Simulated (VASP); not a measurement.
# MgS (Fm-3m) in VASP: dielectric tensor with PBEsol

Aim: the dielectric tensor of MgS with PBEsol.

Program: VASP 6.6.1. These are calculated values, not measurements. Logs are shortened: lines on timing, memory, paths and dates and some standing lists are left out, and cuts for length are marked.

### 1 The cell of the first run

The structure is cubic, space group Fm-3m (No. 225). Conventional cell: a = 5.182 Å, b = 5.182 Å, c = 5.182 Å, α = 90.00°, β = 90.00°, γ = 90.00°. Mg (site symmetry m-3m) has 6 S at 2.59 Å within 3.4 Å. Within 3.4 Å of S (site symmetry m-3m) lie 6 Mg at 2.59 Å.

### 2 Dielectric tensor, PBEsol

The input, INCAR:

```
SYSTEM = MgS
PREC = Accurate
ENCUT = 520
EDIFF = 1E-8
ISMEAR = 0
SIGMA = 0.01
LREAL = .FALSE.
LASPH = .TRUE.
NELM = 100
ALGO = Normal
ISIF = 2
LWAVE = .FALSE.
LCHARG = .FALSE.
GGA = PS
LEPSILON = .TRUE.
```

The input, KPOINTS:

```
Automatic mesh
0
G
  8 8 8
  0 0 0
```

The input, POSCAR:

```
MgS
1.0
    0.0000000000      2.5909562123      2.5909562123
    2.5909562123      0.0000000000      2.5909562123
    2.5909562123      2.5909562123      0.0000000000
Mg S
1 1
Direct
    0.0000000000      0.0000000000      0.0000000000
    0.5000000000      0.5000000000      0.5000000000
```

Potentials or basis: VASP PAW PBE potentials, release 64 (Mg, S).

On the command line:

```bash
cat potpaw_PBE.64/Mg/POTCAR potpaw_PBE.64/S/POTCAR > POTCAR
mpirun -np 1 vasp_std > vasp.out
```

OUTCAR:

```text
SYSTEM = MgS
   PREC = Accurate
   ENCUT = 520
   EDIFF = 1E-8
   ISMEAR = 0
   LREAL = .FALSE.
   LASPH = .TRUE.
   NELM = 100
   ISIF = 2
   GGA = PS
   LEPSILON = .TRUE.

 ion  position               nearest neighbor table
   1  0.000  0.000  0.000-   2 2.59   2 2.59   2 2.59   2 2.59   2 2.59   2 2.59
   2  0.500  0.500  0.500-   1 2.59   1 2.59   1 2.59   1 2.59   1 2.59   1 2.59

  LATTYP: Found a face centered cubic cell.
 ALAT       =     5.1819124246

  Lattice vectors:

 A1 = (   0.0000000000,   2.5909562123,   2.5909562123)
 A2 = (   2.5909562123,   0.0000000000,   2.5909562123)
 A3 = (   2.5909562123,   2.5909562123,   0.0000000000)

Analysis of symmetry for initial positions (statically):
=====================================================================
 Subroutine PRICEL returns:
 Original cell was already a primitive cell.

 Routine SETGRP: Setting up the symmetry group for a
 face centered cubic supercell.

 Subroutine GETGRP returns: Found 48 space group operations
 (whereof 48 operations were pure point group operations)
 out of a pool of 48 trial point group operations.

The static configuration has the point symmetry O_h .

Analysis of symmetry for dynamics (positions and initial velocities):
=====================================================================
 Subroutine PRICEL returns:
 Original cell was already a primitive cell.

 Routine SETGRP: Setting up the symmetry group for a
 face centered cubic supercell.

 Subroutine GETGRP returns: Found 48 space group operations
 (whereof 48 operations were pure point group operations)
 out of a pool of 48 trial point group operations.

The dynamic configuration has the point symmetry O_h .

 Subroutine INISYM returns: Found 48 space group operations
 (whereof 48 operations are pure point group operations),
 and found     1 'primitive' translations

----------------------------------------------------------------------------------------

                                     Primitive cell

  volume of cell :      34.7865

  direct lattice vectors                    reciprocal lattice vectors
     0.000000000  2.590956212  2.590956212    -0.192978946  0.192978946  0.192978946
     2.590956212  0.000000000  2.590956212     0.192978946 -0.192978946  0.192978946
     2.590956212  2.590956212  0.000000000     0.192978946  0.192978946 -0.192978946

  length of vectors
     3.664165415  3.664165415  3.664165415     0.334249340  0.334249340  0.334249340

  position of ions in fractional coordinates (direct lattice)
     0.000000000  0.000000000  0.000000000
     0.500000000  0.500000000  0.500000000

  ion indices of the primitive-cell ions
   primitive index   ion index
                 1           1
                 2           2

----------------------------------------------------------------------------------------

 KPOINTS: Automatic mesh

Automatic generation of k-mesh.
 Grid dimensions read from file:
 generate k-points for:    8    8    8

 Generating k-lattice:

  Cartesian coordinates                     Fractional coordinates (reciprocal lattice)
    -0.024122368  0.024122368  0.024122368     0.125000000  0.000000000  0.000000000
     0.024122368 -0.024122368  0.024122368     0.000000000  0.125000000  0.000000000
     0.024122368  0.024122368 -0.024122368     0.000000000  0.000000000  0.125000000

  Length of vectors
     0.041781167  0.041781167  0.041781167

  Shift w.r.t. Gamma in fractional coordinates (k-lattice)
     0.000000000  0.000000000  0.000000000

 Subroutine IBZKPT returns following result:
 ===========================================

 Found     29 irreducible k-points:

 Following reciprocal coordinates:
            Coordinates               Weight
  0.000000  0.000000  0.000000      1.000000
  0.125000  0.000000  0.000000      8.000000
  0.250000  0.000000  0.000000      8.000000
  0.375000  0.000000  0.000000      8.000000
  0.500000  0.000000  0.000000      4.000000
  0.125000  0.125000  0.000000      6.000000
[... 16 lines left out ...]
  0.500000  0.250000  0.125000     48.000000
 -0.375000  0.250000  0.125000     24.000000
 [... further k-points ...]
   k-points           NKPTS =     29   k-points in BZ     NKDIM =     29   number of bands    NBANDS=      8
   number of dos      NEDOS =    301   number of ions     NIONS =      2
   total plane-waves  NPLWV =  21952
   dimension x,y,z NGX =    28 NGY =   28 NGZ =   28
   dimension x,y,z NGXF=    56 NGYF=   56 NGZF=   56
   ions per type =               1   1
   NGX,Y,Z   is equivalent  to a cutoff of  12.70, 12.70, 12.70 a.u.
   NGXF,Y,Z  is equivalent  to a cutoff of  25.41, 25.41, 25.41 a.u.
 SYSTEM =  MgS
   PREC   = accura    normal or accurate (medium, high low for compatibility)
   ISTART =      0    job   : 0-new  1-cont  2-samecut
   ICHARG =      2    charge: 1-file 2-atom 10-const
   ISPIN  =      1    spin polarized calculation?
   LNONCOLLINEAR =      F non collinear calculations
   LSORBIT =      F    spin-orbit coupling
   LASPH  =      T    aspherical Exc in radial PAW
   ENCUT  =  520.0 eV  38.22 Ry    6.18 a.u.   6.81  6.81  6.81*2*pi/ulx,y,z
   NELM   =    100;   NELMIN=  2; NELMDL= -5     # of ELM steps
   EDIFF  = 0.1E-07   stopping-criterion for ELM
   LREAL  =      F    real-space projection
   EDIFFG = 0.1E-06   stopping-criterion for IOM
   NSW    =      0    number of steps for IOM
   IBRION =     -1    ionic relax: 0-MD 1-quasi-New 2-CG
   NFREE  =      0    steps in history (QN), initial steepest desc. (CG)
   ISIF   =      2    stress and relaxation
   ISYM   =      2    0-nonsym 1-usesym 2-fastsym
   POTIM  = 0.5000    time-step for ionic-motion
   TEBEG  =    0.0;   TEEND  =   0.0 temperature during run
   PSTRESS=    0.0 pullay stress
   NELECT =       8.0000    total number of electrons
   NUPDOWN=      -1.0000    fix difference up-down
   EMIN   =  10.00;   EMAX   =-10.00  energy-range for DOS
   EFERMI =   0.00;   METHOD = LEGACY
   ISMEAR =     0;   SIGMA  =   0.01  broadening in eV -4-tet -1-fermi 0-gaus
   EFERMI_NEDOS =   21; number of points for ismear=-14 and -15
   IALGO  =     38    algorithm
   IMIX   =      4    mixing-type and parameters
     AMIX     =   0.40;   BMIX     =  1.00
     AMIX_MAG =   1.60;   BMIX_MAG =  1.00
  volume/ion in A,a.u.               =      17.39       117.38
  Fermi-wavevector in a.u.,A,eV,Ry     =   1.003001  1.895397 13.687614  1.006011
  Thomas-Fermi vector in A             =   2.135525
   LORBIT       =      0    0 simple, 1 ext, 2 COOP (PROOUT), +10 PAW based schemes
   GGA     = PS    functional components
   LHFCALC =     F    Hartree Fock is set to
   AEXX    =    0.0000 exact exchange contribution
   IVDW    =     0    specifies the selected vdW correction
   LEPSILON=     T    determine dielectric tensor
   LRPA    =     F    only Hartree local field effects (RPA)
 non-spin polarized calculation
 Gauss-broadening in eV      SIGMA  =   0.01
  energy-cutoff  :      520.00
  volume of cell :       34.79
 maximum number of plane-waves:       960
   NGX = 13   NGY = 13   NGZ = 13

--------------------------------------- Ionic step        1  -------------------------------------------

 number of electron       7.9999999 magnetization

 E-fermi :   3.8606     XC(G=0):  -9.8878

 val. band max:        3.7863381924   @ k =   0.0000   0.0000   0.0000
 cond. band min:       6.5161542068   @ k =   0.5000   0.5000   0.0000
 fundamental gap:      2.7298160145
 Fermi energy:         3.8605635058

 k-point     1 :       0.0000    0.0000    0.0000
  band No.  band energies     occupation
      1      -8.9683      2.00000
      2       3.7863      2.00000
      3       3.7863      2.00000
      4       3.7863      2.00000
      5       7.4767      0.00000
      6      11.6327      0.00000
      7      11.6327      0.00000
      8      11.6327      0.00000
[... 243 lines left out ...]
 k-point    24 :      -0.3750    0.2500    0.1250
  band No.  band energies     occupation
      1      -7.4060      2.00000
      2      -0.6404      2.00000
      3       1.5715      2.00000
      4       2.5942      2.00000
      5       9.3189      0.00000
      6       9.8015      0.00000
      7      12.1719      0.00000
      8      13.1771      0.00000

 [... further k-points ...]

  FORCE on cell =-STRESS in cart. coord.  units (eV):
  Direction    XX          YY          ZZ          XY          YZ          ZX
  --------------------------------------------------------------------------------------
  -------------------------------------------------------------------------------------
  Total       -0.0414444     -0.0414444     -0.0414444      0.0000000      0.0000000     -0.0000000
  in kB       -1.9088267     -1.9088267     -1.9088267      0.0000000      0.0000000     -0.0000000
  external PRESSURE =      -1.9088267 kB  Pullay stress =       0.0000000 kB

 VOLUME and BASIS-vectors are now :
 -----------------------------------------------------------------------------
  energy-cutoff  :      520.00
  volume of cell :       34.79
      direct lattice vectors                 reciprocal lattice vectors
     0.000000000  2.590956212  2.590956212    -0.192978946  0.192978946  0.192978946
     2.590956212  0.000000000  2.590956212     0.192978946 -0.192978946  0.192978946
     2.590956212  2.590956212  0.000000000     0.192978946  0.192978946 -0.192978946

 POSITION                                       TOTAL-FORCE (eV/Angst)
 -----------------------------------------------------------------------------------
      0.00000      0.00000      0.00000         0.000000      0.000000     -0.000000
      2.59096      2.59096      2.59096        -0.000000     -0.000000      0.000000
 -----------------------------------------------------------------------------------
    total drift:                                0.000000      0.000000      0.000000

  FREE ENERGIE OF THE ION-ELECTRON SYSTEM (eV)
  ---------------------------------------------------
  free  energy   TOTEN  =        -9.0750587845 eV

  energy  without entropy=       -9.0750587845  energy(sigma->0) =       -9.07505878

 HEAD OF MICROSCOPIC STATIC DIELECTRIC TENSOR (INDEPENDENT PARTICLE, excluding Hartree and local field effects)
 ------------------------------------------------------
           6.110276    -0.000000     0.000000
           0.000000     6.110276     0.000000
          -0.000000     0.000000     6.110276
 ------------------------------------------------------

 Free energy of the ion-electron system (eV)
  ---------------------------------------------------
  ---------------------------------------------------
  free energy    TOTEN  =        -0.47449066 eV

  energy without entropy =       -0.47449066

------------------------ aborting loop because EDIFF is reached ----------------------------------------

--------------------------------------- Ionic step        2  -------------------------------------------

------------------------ aborting loop because EDIFF is reached ----------------------------------------

--------------------------------------- Ionic step        3  -------------------------------------------

 Free energy of the ion-electron system (eV)
  ---------------------------------------------------
  ---------------------------------------------------
  free energy    TOTEN  =        -0.47449065 eV

  energy without entropy =       -0.47449065

------------------------ aborting loop because EDIFF is reached ----------------------------------------

 PIEZOELECTRIC TENSOR FIELD DIRECTION 3  (e Angst)
 -----------------------------------------------------------------------------
     0.00010  0.00000  0.00000           (  0.00001  0.00000  0.00000)
     0.00000  0.00010 -0.00000           (  0.00000  0.00001  0.00000)
     0.00000 -0.00000 -0.00165           (  0.00000  0.00000  0.00000)

 PIEZOELECTRIC TENSOR FIELD DIRECTION 3  (C/m^2)
 -----------------------------------------------------------------------------
     0.00005  0.00000  0.00000
     0.00000  0.00005 -0.00000
     0.00000 -0.00000 -0.00076

 MACROSCOPIC STATIC DIELECTRIC TENSOR (including local field effects in DFT)
 ------------------------------------------------------
           5.520794     0.000000     0.000000
          -0.000000     5.520794     0.000000
          -0.000000    -0.000000     5.520794
 ------------------------------------------------------

 PIEZOELECTRIC TENSOR (including local field effects)  for field in x, y, z        (e  Angst)
          XX          YY          ZZ          XY          YZ          ZX
  --------------------------------------------------------------------------------
  x     0.00000     0.00000     0.00000     0.00000     0.00000     0.00000
  y     0.00000     0.00000     0.00000     0.00000     0.00000     0.00000
  z     0.00000     0.00000     0.00000     0.00000     0.00000     0.00000

 PIEZOELECTRIC TENSOR (including local field effects)  for field in x, y, z        (C/m^2)
          XX          YY          ZZ          XY          YZ          ZX
  --------------------------------------------------------------------------------
  x     0.00000     0.00000     0.00000     0.00000     0.00000     0.00000
  y     0.00000     0.00000     0.00000     0.00000     0.00000     0.00000
  z     0.00000     0.00000     0.00000     0.00000     0.00000     0.00000

 BORN EFFECTIVE CHARGES (including local field effects) (in |e|, cummulative output)
 ---------------------------------------------------------------------------------
 ion    1
    1     2.30939    -0.00000    -0.00000
    2    -0.00000     2.30939    -0.00000
    3    -0.00000    -0.00000     2.30939
 ion    2
    1    -2.30939     0.00000     0.00000
    2     0.00000    -2.30939     0.00000
    3     0.00000     0.00000    -2.30939
```

It took 1.9 min on 1 thread of Intel Xeon 8259CL, shared host; peak memory 0.2 GiB.

What came out:

```yaml
Band_gap_on_the_k_mesh: 2.73 eV (least direct gap 3.69 eV)
Electronic_dielectric_tensor_diagonal: 5.52
Born_charges_mean_of_the_diagonal: Mg +2.31; S -2.31 e
```

Electronic dielectric tensor:
```
5.52 0.00 0.00
0.00 5.52 0.00
0.00 0.00 5.52
```

Born effective charge tensors (e):
atom 1, Mg
```
2.31 0.00 0.00
0.00 2.31 0.00
0.00 0.00 2.31
```
atom 2, S
```
-2.31  0.00  0.00
 0.00 -2.31  0.00
 0.00  0.00 -2.31
```

Caveat: the PAW data sets were made with another functional, which shifts forces and pressure a little. A k mesh can miss the band edges.
